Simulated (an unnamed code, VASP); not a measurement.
# Cross-check of WS2 (Tungstenite) between VASP and the unnamed code, part 2 of 2

One calculation is typed for both programs; each brings its own data sets. How far apart do they land? The cell is taken from a series of runs on this material, whose earlier steps may have relaxed, scaled, displaced or heated it; both programs get it as it stands. Other levels of theory on this material are compared in a session of their own.

VASP 6.6.1 and the unnamed code.

So far. Step 2 (VASP: single point, r2SCAN with rVV10): The run ends at a pressure of -1.38 GPa, with forces up to 0.098 eV/Å.

**3. The unnamed code: single point, r2SCAN with rVV10**

Level of this step: the unnamed code beside VASP: Kohn-Sham DFT, plane waves, r2SCAN with rVV10 (unnamed code).

Unnamed-code runs on PAW files that the input asks for by source.

The same cell, functional and mesh now go to the unnamed code, which takes its cutoff from its data sets.

input.yaml

```yaml
crystal:
  lattice:
    - [3.18, 0.0, 0.0]
    - [-1.59, 2.753960784, 0.0]
    - [0.0, 0.0, 12.5]
  atoms:
    - { symbol: W, position: [0.3333333333, 0.6666666667, 0.25] }
    - { symbol: W, position: [0.6666666667, 0.3333333333, 0.75] }
    - { symbol: S, position: [0.3333333333, 0.6666666667, 0.625] }
    - { symbol: S, position: [0.6666666667, 0.3333333333, 0.125] }
    - { symbol: S, position: [0.3333333333, 0.6666666667, 0.875] }
    - { symbol: S, position: [0.6666666667, 0.3333333333, 0.375] }
kpoints:
  mp_grid: { grid: [12, 12, 2] }
hamiltonian:
  xc: r2scan
  pseudopotentials: { kind: paw, source: dft }
  dispersion: rvv10
scf:
  occupations: { method: fixed }
  n_extra_bands: 6
  convergence: { dr2_threshold: 1.0e-09 }
output:
  eigenvalues: true
  forces: true
  stress: true
```

The run is started by

```
$ dft run input.yaml --threads 16 --pin off --max-ram 73728MiB --backend cpu --events-out ev --progress --plain --runs-dir out
```

Numbers of over 12 decimals in the logs are rounded to 6 here.

The log of the run:

```text
Warning: output.stress: scf.convergence.dr2_threshold = 1e-9 eV is looser than the 6e-10 eV advised for a printed stress (1e-10 eV for each atom of the cell: 6). What an SCF threshold leaves in a stress goes as its square root, and in the free energy as the threshold itself, and one threshold admits the most on a small cell: [figures from the program's tests cut] Set scf.convergence.dr2_threshold to 6e-10 eV or tighter. The threshold is an SCF's pass mark: one that does not reach it within its budget of iterations ends unconverged, or closes short of it on a stop that the run arms, and scf.convergence.dr2_threshold's page says what that costs each kind of run
scf.n_extra_bands = 6 over 40 filled bands (N_el = 80.0): the run solves 46 bands
Engine: dft, aarch64-unknown-linux-gnu
Pseudopotentials: kind: paw
Pseudopotential: W, paw, valence charge 28, recommended cutoff 950 eV (meta_gga), W.paw
Pseudopotential: S, paw, valence charge 6, recommended cutoff 510 eV (normal), S.paw
Functional definition: r2SCAN+rVV10
  parameter k0 = 0.174
  parameter k1 = 0.065
  parameter a1 = 4.9479
  exchange = r2scan_x(k0 = k0, k1 = k1, a1 = a1)
  correlation = r2scan_c + rvv10(11.95, 0.0093)
Crystal: 6 atoms, lattice volume = 109.470 Å³
Basis set: ecut = 950 eV, 7197 PW (Γ), exchange–correlation on 144×144×576 points (64 copies of the dense FFT grid, shifted against one another)
Bands: 46, of which v1, the nominal top of the filled ones, is band 40 counted from 1 (39 counted from 0)
Symmetry: 24 space group operations
Space group: P63/mmc (ITA 194), of the structure as read, at distance tolerance 4.8e-5 Å
k-points: 38 of 288
Non-local potential: W, projectors of the file, l = 0: 3, l = 1: 3, l = 2: 2, l = 3: 3
Non-local potential: S, projectors of the file, l = 0: 2, l = 1: 2, l = 2: 2
PAW form: soft (Blöchl's): semilocal exchange-correlation on the pseudo side does not see the compensation charge
rVV10 density: all electrons in the spheres
PAW frozen core: W, regenerated for the run's functional (the file was generated under x = pbe(κ = 0.804, μ = 0.219515), c = pbe(β = 0.066725))
PAW frozen core: S, regenerated for the run's functional (the file was generated under x = pbe(κ = 0.804, μ = 0.219515), c = pbe(β = 0.066725))
PAW one-centre angular grid: W, 974 points (default); XC on 224 Gauss nodes
PAW one-centre angular grid: S, 302 points (default); XC on 160 Gauss nodes
Initial density: superposition of atomic densities (chi_scale 0.1, normalization cell, long waves kept (reshape's long-wave potential 0.04 eV rms))
Initial wavefunctions: pseudopotential atomic-orbital guess
Functional: x = r2scan, c = r2scan + rvv10(b = 11.95, C = 0.0093); τ floored in thin density (d = 2e-4 eV/Å³)
SCF iter   1: F=—  HF=-39405.478361 eV  |F-HF|=—  |Δ(HF+E_count)|=         —  Δρ=4.00e-2  dr2=2.96e0  dr2_τ=2.05e-1  ethr=3.10e-3  ⟨swp⟩=5.3  Hψ=6496  notcnv=0  defer=90
preconditioner: auto → Resta (q_TF=auto, 2.589 Å⁻¹)  ε∞=6.8  [insulator: Δε(μ)=0.826 eV  Ē_g=8.851 eV  n_scr=40 (ndim 8)  ℏωp=21.3 eV  f_vac=0.034  ε∞_Penn≈6.8]
SCF iter   2: F=—  HF=-39405.294460 eV  |F-HF|=—  |Δ(HF+E_count)|=   1.84e-1  Δρ=2.52e-2  dr2=8.81e-1  dr2_τ=2.91e-2  ethr=3.10e-3  ⟨swp⟩=2.5  Hψ=2312  notcnv=0  defer=127
SCF iter   3: F=—  HF=-39405.225945 eV  |F-HF|=—  |Δ(HF+E_count)|=   6.85e-2  Δρ=9.10e-3  dr2=1.90e-1  dr2_τ=5.42e-2  ethr=1.10e-3  ⟨swp⟩=4.2  Hψ=3960  notcnv=0  defer=139
SCF iter   4: F=—  HF=-39405.194170 eV  |F-HF|=—  |Δ(HF+E_count)|=   3.18e-2  Δρ=3.38e-3  dr2=1.25e-2  dr2_τ=9.29e-4  ethr=2.37e-4  ⟨swp⟩=4.1  Hψ=3389  notcnv=0  defer=147
SCF iter   5: F=—  HF=-39405.194901 eV  |F-HF|=—  |Δ(HF+E_count)|=   7.31e-4  Δρ=1.12e-3  dr2=1.63e-3  dr2_τ=5.64e-4  ethr=1.56e-5  ⟨swp⟩=2.8  Hψ=3260  notcnv=0  defer=150
SCF iter   6: F=—  HF=-39405.194274 eV  |F-HF|=—  |Δ(HF+E_count)|=   6.27e-4  Δρ=4.85e-4  dr2=2.54e-4  dr2_τ=3.82e-5  ethr=2.04e-6  ⟨swp⟩=2.0  Hψ=3112  notcnv=0  defer=150
SCF iter   7: F=—  HF=-39405.194260 eV  |F-HF|=—  |Δ(HF+E_count)|=   1.45e-5  Δρ=2.14e-4  dr2=5.68e-5  dr2_τ=9.84e-6  ethr=3.17e-7  ⟨swp⟩=3.3  Hψ=3722  notcnv=0  defer=145
SCF iter   8: F=—  HF=-39405.194251 eV  |F-HF|=—  |Δ(HF+E_count)|=   8.43e-6  Δρ=4.06e-5  dr2=1.95e-6  dr2_τ=9.78e-8  ethr=7.09e-8  ⟨swp⟩=2.0  Hψ=2372  notcnv=0  defer=141
SCF iter   9: F=—  HF=-39405.194291 eV  |F-HF|=—  |Δ(HF+E_count)|=   4.00e-5  Δρ=4.59e-6  dr2=2.38e-8  dr2_τ=1.18e-8  ethr=2.44e-9  ⟨swp⟩=2.2  Hψ=3124  notcnv=0  defer=84
SCF iter  10: F=—  HF=-39405.194291 eV  |F-HF|=—  |Δ(HF+E_count)|=   1.36e-8  Δρ=9.09e-7  dr2=1.03e-9  dr2_τ=1.23e-10  ethr=2.97e-11  ⟨swp⟩=2.3  Hψ=3281  notcnv=0  defer=84
SCF iter  11: F=-39405.194291 eV  HF=-39405.194291 eV  |F-HF|=3.64e-11  |Δ(HF+E_count)|=  1.60e-10  Δρ=2.99e-7  dr2=1.39e-10  dr2_τ=2.21e-11  ethr=1.25e-12  ⟨swp⟩=14.6  Hψ=10114  notcnv=0
SCF 1 converged in 11 iterations: F = -39405.194291 eV  dr2 = 1.39e-10
  greatest PAW one-centre occupation: 0.999 electrons in one spin orbital (limit 2), on the W atom at site 1 (counted from 0), in its partial waves of l = 0
SCF converged after 11 iterations
Free energy (F): -39405.194291 eV
Harris-Foulkes:  -39405.194291 eV  (|F-HF|=3.64e-11)
Internal energy: -39405.194291 eV  (E = F + TS)
E sigma→0 (E₀):  -39405.194291 eV
Fermi energy:    12.632081 eV
--- Per-component energies (eV) ---
  E_band       = -828.080913
  E_kinetic    = 1973.896555
  E_local      = -28334.382664  (includes V_loc(G=0)·N_el)
  E_nonlocal   = 3545.012509
  E_hartree    = 10460.646812
  E_xc         = -820.629237
  E_vxc        = -1071.203927  (∫ρ·V_xc dr)
  E_paw        = -17577.726530  (= ΣΔE_a)
  E_vpaw       = 2071.487569  (= ΣTr[D̂ρ^β])
  E_aug_tail   = -0.000101  (compensation charges beyond the density's cutoff)
  E_vtau       = 65.814606  (kinetic-family band-sum trace: ∫τ·v_τ [+ j·A + Jᵃ·Aᵃ] dr)
  E_ewald      = -8650.544608
  E_core_change = -1.467027  (= ΣΔE_core)
  E_smearing   = -0.000000  (= −TS)
  E_closure    = 0.000000  (closes the sum)
  Σ components = -39405.194291   (vs F -39405.194291, Δ=0.00e0)
--- Forces (eV/Å), atoms counted from 1 ---
  atom   1  W     -0.00000000    -0.00000000    -0.00000000
  atom   2  W     -0.00000000     0.00000000     0.00000000
  atom   3  S     -0.00000000     0.00000000     0.05787620
  atom   4  S      0.00000000     0.00000000     0.05787620
  atom   5  S     -0.00000000     0.00000000    -0.05787620
  atom   6  S     -0.00000000     0.00000000    -0.05787620
  max |Σ_I F_I| component: 1.53e-16 eV/Å
--- Stress (GPa, compression-positive) ---
       -1.115475       0.000000      -0.000000
       -0.000000      -1.115475      -0.000000
       -0.000000      -0.000000      -0.579474
  P = ⅓ Tr σ = -0.9368 GPa (-9.368 kbar)
--- Band table (eV; the first three rows and the last of 38) ---
  k-point 0: bands = [... 36 lower, 10.2179, 10.9286, 11.4872, 12.6321, 15.0296, 15.0296, 15.0378, 15.0378, ... 2 higher]
  k-point 1: bands = [... 36 lower, 10.1954, 10.1954, 12.3038, 12.3038, 15.0250, 15.0250, 15.0250, 15.0250, ... 2 higher]
  k-point 2: bands = [... 36 lower, 10.2487, 11.1085, 11.4885, 12.4074, 14.9094, 14.9407, 14.9841, 14.9993, ... 2 higher]
  k-point 37: bands = [... 36 lower, 9.4172, 9.4172, 11.9188, 11.9188, 13.8741, 13.8741, 15.4186, 15.4186, ... 2 higher]
```

Elapsed: 7 s, on 16 threads of Arm Neoverse V2, shared host; peak memory 2.8 GiB.

The column dr2 measures how far the density is from self-consistency, as an energy; F and HF (Harris–Foulkes) agree once it is small.

The run ends at a pressure of -0.94 GPa, with forces up to 0.058 eV/Å.

**4. Comparison**

Known differences besides the potentials themselves: VASP keeps PBE cores, the unnamed code makes them for the functional; fixed occupations in the unnamed code, narrow Gaussian smearing in VASP; the data sets hold 80 valence electrons in the unnamed code (on PAW files that the input asks for by source) and 36 in VASP; the cutoff is 950 eV in the unnamed code and 660 eV in VASP. Total energies have different zeros and are not compared.

Both answers:

```
              quantity  unnamed  VASP  difference
        pressure (GPa)   -0.94  -1.38       +0.44
gap on the k mesh (eV)   1.133  1.148      -0.015
```

Forces (eV/Å; atoms numbered as in POSCAR):

```csv
atom,"unnamed code x, y, z","VASP x, y, z"
W1,"0.000, 0.000, 0.000","0.000, 0.000, 0.000"
W2,"0.000, 0.000, 0.000","0.000, 0.000, 0.000"
S3,"0.000, 0.000, 0.058","0.000, 0.000, 0.098"
S4,"0.000, 0.000, 0.058","0.000, 0.000, 0.098"
S5,"0.000, 0.000, -0.058","0.000, 0.000, -0.098"
S6,"0.000, 0.000, -0.058","0.000, 0.000, -0.098"
```

The forces differ by 19 meV/Å r.m.s., which is 40.9 % of the r.m.s. force of 0.046 eV/Å (both taken over all components). A gap on the mesh is an upper bound, since the band edges may lie between its points; neither run holds spin-orbit coupling, which can move the band edges of a compound of W.

**5. Summary of results**

```
r.m.s. force difference (single point, r2SCAN with rVV10) : 19 meV/Å
```

The r.m.s. force difference is 19 meV/Å (single point, r2SCAN with rVV10), beyond the 12 meV/Å picked in this series as the mark of a large difference. The data sets hold unlike numbers of valence electrons (80 in the unnamed code and 36 in VASP), so part of the differences may come from the potentials. What causes the difference of the single point, r2SCAN with rVV10 pair stays open here. 5 further pairs of this series are not shown here. Such differences can come from data sets, numerical settings and the points named under the comparisons, not from the functional's error against experiment.

[Lines on the potential files, build, host, timing and source positions are cut from VASP's logs without a mark.]

[Logs are printed without paths, hosts, clocks, repeated set-up lines and the standing remarks that a program may print on its own settings, such as how far it seeks lower states.]

[Hosts, paths, dates, database ids (printed as entryN), source tags and the programs' standing remarks are cut or masked in the printed files.]

[VASP runs that did not converge can be left out without a line of their own.]
